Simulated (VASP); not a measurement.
# GaIr (R-3m) in VASP: further runs

Runs on GaIr. Level: PBEsol. Tasks: electric field gradients.

All numbers are computed with VASP 6.6.1; they aren't measurements. Logs are shortened: lines on timing, memory, paths and dates and some standing lists are left out, and cuts for length are marked.

## (1) The cell of the first run

The structure is trigonal, space group R-3m (No. 166). The conventional cell has a = 4.227 Å, b = 4.227 Å, c = 5.255 Å, α = 90.00°, β = 90.00°, γ = 120.00°. Ga (site symmetry -3m) has 8 Ir at 2.59 to 2.63 Å and 6 Ga at 3.00 Å within 3.4 Å. Within 3.4 Å of Ir (site symmetry -3m) lie 8 Ga at 2.59 to 2.63 Å and 6 Ir at 3.00 Å.

## (2) Electric field gradients, PBEsol (equal xy, yz and zx shear strains of +1 %)

Input file INCAR:

```
  ALGO = Normal
  EDIFF = 1E-8
  ENCUT = 520
  GGA = PS
  ISIF = 2
  ISMEAR = -1
  LASPH = True
  LCHARG = False
  LEFG = True
  LREAL = False
  LWAVE = False
  NBANDS = 18
  NELM = 80
  PREC = Accurate
  SIGMA = 0.05
```

Input file KPOINTS:

```
k-points
0
Gamma
  12 12 12
```

Input file POSCAR:

```
GaIr
1.0
    3.0040000000      0.0150200000      0.0150200000
    0.0150200000      3.0040000000      0.0150200000
    0.0150200000      0.0150200000      3.0040000000
Ga Ir
1 1
Direct
    0.0000000000      0.0000000000      0.0000000000
    0.5000000000      0.5000000000      0.5000000000
```

Potentials or basis: VASP PAW PBE potentials, release 64 (Ga_d, Ir).

Run with:

```console
$ cat potpaw_PBE.64/Ga_d/POTCAR potpaw_PBE.64/Ir/POTCAR > POTCAR
$ mpirun -np 1 vasp_std > vasp.out
```

OUTCAR:

```text
EDIFF = 1E-8
   ENCUT = 520
   GGA = PS
   ISIF = 2
   ISMEAR = -1
   LASPH = True
   LREAL = False
   NELM = 80
   PREC = Accurate

 ion  position               nearest neighbor table
   1  0.000  0.000  0.000-   2 2.59   2 2.59   2 2.59   2 2.59   2 2.59   2 2.59   2 2.63   2 2.63

   2  0.500  0.500  0.500-   1 2.59   1 2.59   1 2.59   1 2.59   1 2.59   1 2.59   1 2.63   1 2.63

  LATTYP: Found a trigonal (rhomboedric) cell.
 ALAT       =     3.0040750991
 COS(alpha) =     0.0100244988

  Lattice vectors:

 A1 = (   3.0040000000,   0.0150200000,   0.0150200000)
 A2 = (   0.0150200000,   3.0040000000,   0.0150200000)
 A3 = (   0.0150200000,   0.0150200000,   3.0040000000)

Analysis of symmetry for initial positions (statically):
=====================================================================
 Subroutine PRICEL returns:
 Original cell was already a primitive cell.

 Routine SETGRP: Setting up the symmetry group for a
 trigonal (rhombohedral) supercell.

 Subroutine GETGRP returns: Found 12 space group operations
 (whereof 12 operations were pure point group operations)
 out of a pool of 12 trial point group operations.

The static configuration has the point symmetry D_3d.

Analysis of symmetry for dynamics (positions and initial velocities):
=====================================================================
 Subroutine PRICEL returns:
 Original cell was already a primitive cell.

 Routine SETGRP: Setting up the symmetry group for a
 trigonal (rhombohedral) supercell.

 Subroutine GETGRP returns: Found 12 space group operations
 (whereof 12 operations were pure point group operations)
 out of a pool of 12 trial point group operations.

The dynamic configuration has the point symmetry D_3d.

 Subroutine INISYM returns: Found 12 space group operations
 (whereof 12 operations are pure point group operations),
 and found     1 'primitive' translations

----------------------------------------------------------------------------------------

                                     Primitive cell

  volume of cell :      27.1061

  direct lattice vectors                    reciprocal lattice vectors
     3.004000000  0.015020000  0.015020000     0.332906043 -0.001656249 -0.001656249
     0.015020000  3.004000000  0.015020000    -0.001656249  0.332906043 -0.001656249
     0.015020000  0.015020000  3.004000000    -0.001656249 -0.001656249  0.332906043

  length of vectors
     3.004075099  3.004075099  3.004075099     0.332914283  0.332914283  0.332914283

  position of ions in fractional coordinates (direct lattice)
     0.000000000  0.000000000  0.000000000
     0.500000000  0.500000000  0.500000000

  ion indices of the primitive-cell ions
   primitive index   ion index
                 1           1
                 2           2

----------------------------------------------------------------------------------------

 KPOINTS: k-points

Automatic generation of k-mesh.
 Grid dimensions read from file:
 generate k-points for:   12   12   12

 Generating k-lattice:

  Cartesian coordinates                     Fractional coordinates (reciprocal lattice)
     0.027742170 -0.000138021 -0.000138021     0.083333333  0.000000000  0.000000000
    -0.000138021  0.027742170 -0.000138021     0.000000000  0.083333333  0.000000000
    -0.000138021 -0.000138021  0.027742170     0.000000000  0.000000000  0.083333333

  Length of vectors
     0.027742857  0.027742857  0.027742857

  Shift w.r.t. Gamma in fractional coordinates (k-lattice)
     0.000000000  0.000000000  0.000000000

 Subroutine IBZKPT returns following result:
 ===========================================

 Found    189 irreducible k-points:

 Following reciprocal coordinates:
            Coordinates               Weight
  0.000000  0.000000  0.000000      1.000000
  0.083333 -0.000000 -0.000000      6.000000
  0.166667 -0.000000 -0.000000      6.000000
  0.250000 -0.000000 -0.000000      6.000000
  0.333333  0.000000  0.000000      6.000000
  0.416667  0.000000  0.000000      6.000000
[... 16 lines left out ...]
  0.500000  0.166667 -0.000000     12.000000
 -0.416667  0.166667  0.000000     12.000000
 [... further k-points ...]
   k-points           NKPTS =    189   k-points in BZ     NKDIM =    189   number of bands    NBANDS=     18
   number of dos      NEDOS =    301   number of ions     NIONS =      2
   total plane-waves  NPLWV =  13824
   dimension x,y,z NGX =    24 NGY =   24 NGZ =   24
   dimension x,y,z NGXF=    48 NGYF=   48 NGZF=   48
   ions per type =               1   1
   NGX,Y,Z   is equivalent  to a cutoff of  13.28, 13.28, 13.28 a.u.
   NGXF,Y,Z  is equivalent  to a cutoff of  26.56, 26.56, 26.56 a.u.
 SYSTEM =  unknown system
   PREC   = accura    normal or accurate (medium, high low for compatibility)
   ISTART =      0    job   : 0-new  1-cont  2-samecut
   ICHARG =      2    charge: 1-file 2-atom 10-const
   ISPIN  =      1    spin polarized calculation?
   LNONCOLLINEAR =      F non collinear calculations
   LSORBIT =      F    spin-orbit coupling
   LASPH  =      T    aspherical Exc in radial PAW
   ENCUT  =  520.0 eV  38.22 Ry    6.18 a.u.   5.59  5.59  5.59*2*pi/ulx,y,z
   NELM   =     80;   NELMIN=  2; NELMDL= -5     # of ELM steps
   EDIFF  = 0.1E-07   stopping-criterion for ELM
   LREAL  =      F    real-space projection
   EDIFFG = 0.1E-06   stopping-criterion for IOM
   NSW    =      0    number of steps for IOM
   IBRION =     -1    ionic relax: 0-MD 1-quasi-New 2-CG
   NFREE  =      0    steps in history (QN), initial steepest desc. (CG)
   ISIF   =      2    stress and relaxation
   ISYM   =      2    0-nonsym 1-usesym 2-fastsym
   POTIM  = 0.5000    time-step for ionic-motion
   TEBEG  =    0.0;   TEEND  =   0.0 temperature during run
   PSTRESS=    0.0 pullay stress
   NELECT =      22.0000    total number of electrons
   NUPDOWN=      -1.0000    fix difference up-down
   EMIN   =  10.00;   EMAX   =-10.00  energy-range for DOS
   EFERMI =   0.00;   METHOD = LEGACY
   ISMEAR =    -1;   SIGMA  =   0.05  broadening in eV -4-tet -1-fermi 0-gaus
   EFERMI_NEDOS =   21; number of points for ismear=-14 and -15
   IALGO  =     38    algorithm
   IMIX   =      4    mixing-type and parameters
     AMIX     =   0.40;   BMIX     =  1.00
     AMIX_MAG =   1.60;   BMIX_MAG =  1.00
  volume/ion in A,a.u.               =      13.55        91.46
  Fermi-wavevector in a.u.,A,eV,Ry     =   1.527074  2.885751 31.728155  2.331954
  Thomas-Fermi vector in A             =   2.635020
   LORBIT       =      0    0 simple, 1 ext, 2 COOP (PROOUT), +10 PAW based schemes
   GGA     = PS    functional components
   LHFCALC =     F    Hartree Fock is set to
   AEXX    =    0.0000 exact exchange contribution
   IVDW    =     0    specifies the selected vdW correction
   LEPSILON=     F    determine dielectric tensor
   LRPA    =     F    only Hartree local field effects (RPA)
 non-spin polarized calculation
  energy-cutoff  :      520.00
  volume of cell :       27.11
 maximum number of plane-waves:       748
   NGX = 11   NGY = 11   NGZ = 11

 number of electron      22.0000006 magnetization

 Free energy of the ion-electron system (eV)
  ---------------------------------------------------
  ext. energy  EPLUGINS =         0.00000000
  ---------------------------------------------------
  free energy    TOTEN  =       -13.98288849 eV

  energy without entropy =      -13.97785938  energy(sigma->0) =      -13.98037394

 E-fermi :  10.0583     XC(G=0): -13.6569

 val. band max:       10.0558932834   @ k =  -0.4167   0.5000   0.3333
 cond. band min:      10.1074142233   @ k =   0.4167   0.4167   0.0000
 fundamental gap:      0.0515209399
 Fermi energy:        10.0583462936

 k-point     1 :       0.0000    0.0000    0.0000
  band No.  band energies     occupation
      1      -5.5664      2.00000
      2      -5.5664      2.00000
      3      -5.3001      2.00000
      4      -5.3001      2.00000
      5      -5.2899      2.00000
      6      -3.0596      2.00000
[... 10 lines left out ...]
     17      22.6700      0.00000
     18      28.1043      0.00000
[... 463 lines left out ...]
 k-point    24 :      -0.4167    0.1667    0.0000
  band No.  band energies     occupation
      1      -5.4689      2.00000
      2      -5.4048      2.00000
      3      -5.3588      2.00000
      4      -5.3017      2.00000
      5      -5.2984      2.00000
      6       0.6159      2.00000
[... 10 lines left out ...]
     17      23.5187      0.00000
     18      24.6785      0.00000

 [... further k-points ...]

------------------------ aborting loop because EDIFF is reached ----------------------------------------

  FORCE on cell =-STRESS in cart. coord.  units (eV):
  Direction    XX          YY          ZZ          XY          YZ          ZX
  --------------------------------------------------------------------------------------
  -------------------------------------------------------------------------------------
  Total        0.7932715      0.7932715      0.7932715     -0.1302531     -0.1302531     -0.1302531
  in kB       46.8883649     46.8883649     46.8883649     -7.6989443     -7.6989443     -7.6989443
  external PRESSURE =      46.8883649 kB  Pullay stress =       0.0000000 kB

 VOLUME and BASIS-vectors are now :
 -----------------------------------------------------------------------------
  energy-cutoff  :      520.00
  volume of cell :       27.11
      direct lattice vectors                 reciprocal lattice vectors
     3.004000000  0.015020000  0.015020000     0.332906043 -0.001656249 -0.001656249
     0.015020000  3.004000000  0.015020000    -0.001656249  0.332906043 -0.001656249
     0.015020000  0.015020000  3.004000000    -0.001656249 -0.001656249  0.332906043

 POSITION                                       TOTAL-FORCE (eV/Angst)
 -----------------------------------------------------------------------------------
      0.00000      0.00000      0.00000        -0.000000     -0.000000      0.000000
      1.51702      1.51702      1.51702         0.000000      0.000000     -0.000000
 -----------------------------------------------------------------------------------
    total drift:                               -0.000000      0.000000     -0.000000

  FREE ENERGIE OF THE ION-ELECTRON SYSTEM (eV)
  ---------------------------------------------------
  free  energy   TOTEN  =       -13.9828884945 eV

  energy  without entropy=      -13.9778593822  energy(sigma->0) =      -13.98037394

 Electric field gradients (V/A^2)
---------------------------------------------------------------------
 ion       V_xx      V_yy      V_zz      V_xy      V_xz      V_yz
---------------------------------------------------------------------
   1      -0.000    -0.000    -0.000     4.912     4.912     4.912
   2      -0.000    -0.000    -0.000     6.513     6.513     6.513
---------------------------------------------------------------------

 Electric field gradients after diagonalization (V/A^2)
 (convention: |V_zz| > |V_xx| > |V_yy|)
----------------------------------------------------------------------
 ion       V_xx      V_yy      V_zz     asymmetry (V_yy - V_xx)/ V_zz
----------------------------------------------------------------------
   1      -4.912    -4.912     9.825       0.000
   2      -6.513    -6.513    13.025       0.000
----------------------------------------------------------------------

           NMR quadrupolar parameters

 Cq : quadrupolar parameter    Cq=e*Q*V_zz/h
 eta: asymmetry parameters     (V_yy - V_xx)/ V_zz
 Q  : nuclear electric quadrupole moment in mb (millibarn)
----------------------------------------------------------------------
 ion       Cq(MHz)       eta       Q (mb)
----------------------------------------------------------------------
   1       0.024       0.000       1.000
   2       0.031       0.000       1.000
----------------------------------------------------------------------
```

Run time: 39 s. Hardware: 1 thread of Intel Xeon 8259CL, shared host; peak memory 0.22 GiB.

What came out:

```
Free energy                             : -13.9829 eV
Pressure                                : 4.7 GPa
Band gap on the k mesh                  : zero (bands 11 and 12 overlap by 0.77 eV)
Largest electric field gradient by atom : Ga +9.8; Ir +13.0 V/Å²
```

Stress tensor (GPa, compression positive):
```
 4.69 -0.77 -0.77
-0.77  4.69 -0.77
-0.77 -0.77  4.69
```

Levels at points of the mesh, in eV from the Fermi level:
| k point | band 7 | band 8 | band 9 | band 10 | band 11 | band 12 | band 13 | band 14 | band 15 | band 16 |
| --- | --- | --- | --- | --- | --- | --- | --- | --- | --- | --- |
| (0.00, 0.00, 0.00) | -5.32 | -5.32 | -1.53 | -1.53 | -1.49 | 3.76 | 3.76 | 3.82 | 9.42 | 12.61 |
| (0.50, 0.00, 0.00) | -8.45 | -4.99 | -3.79 | -3.70 | -1.47 | 0.22 | 8.70 | 10.92 | 11.04 | 11.11 |
| (0.50, 0.50, 0.00) | -5.04 | -3.63 | -3.50 | -2.71 | -2.71 | -0.22 | 2.85 | 3.57 | 8.36 | 12.48 |
| (0.50, 0.50, 0.50) | -6.85 | -6.85 | -1.71 | -0.11 | -0.11 | 3.27 | 3.52 | 3.52 | 6.30 | 7.20 |

Electric field gradients, principal values (V/Å²):
```csv
atom,least,middle,greatest (by size)
1 Ga,-4.912,-4.912,9.825
2 Ir,-6.513,-6.513,13.025
```

Caveat: the cell differs from its parent crystal (equal xy, yz and zx shear strains of +1 %); the cell stands under pressure; without QUAD_EFG the Cq values of the log hold for a quadrupole moment of 1 mb, not for the nuclei; the PAW data sets were made with another functional, which shifts forces and pressure a little; spin-orbit coupling is left out, which moves the levels of the heavy elements.

(Continued in part 2 of 2.)

The gap in the log of VASP goes by the Fermi energy; the results here count the filled bands.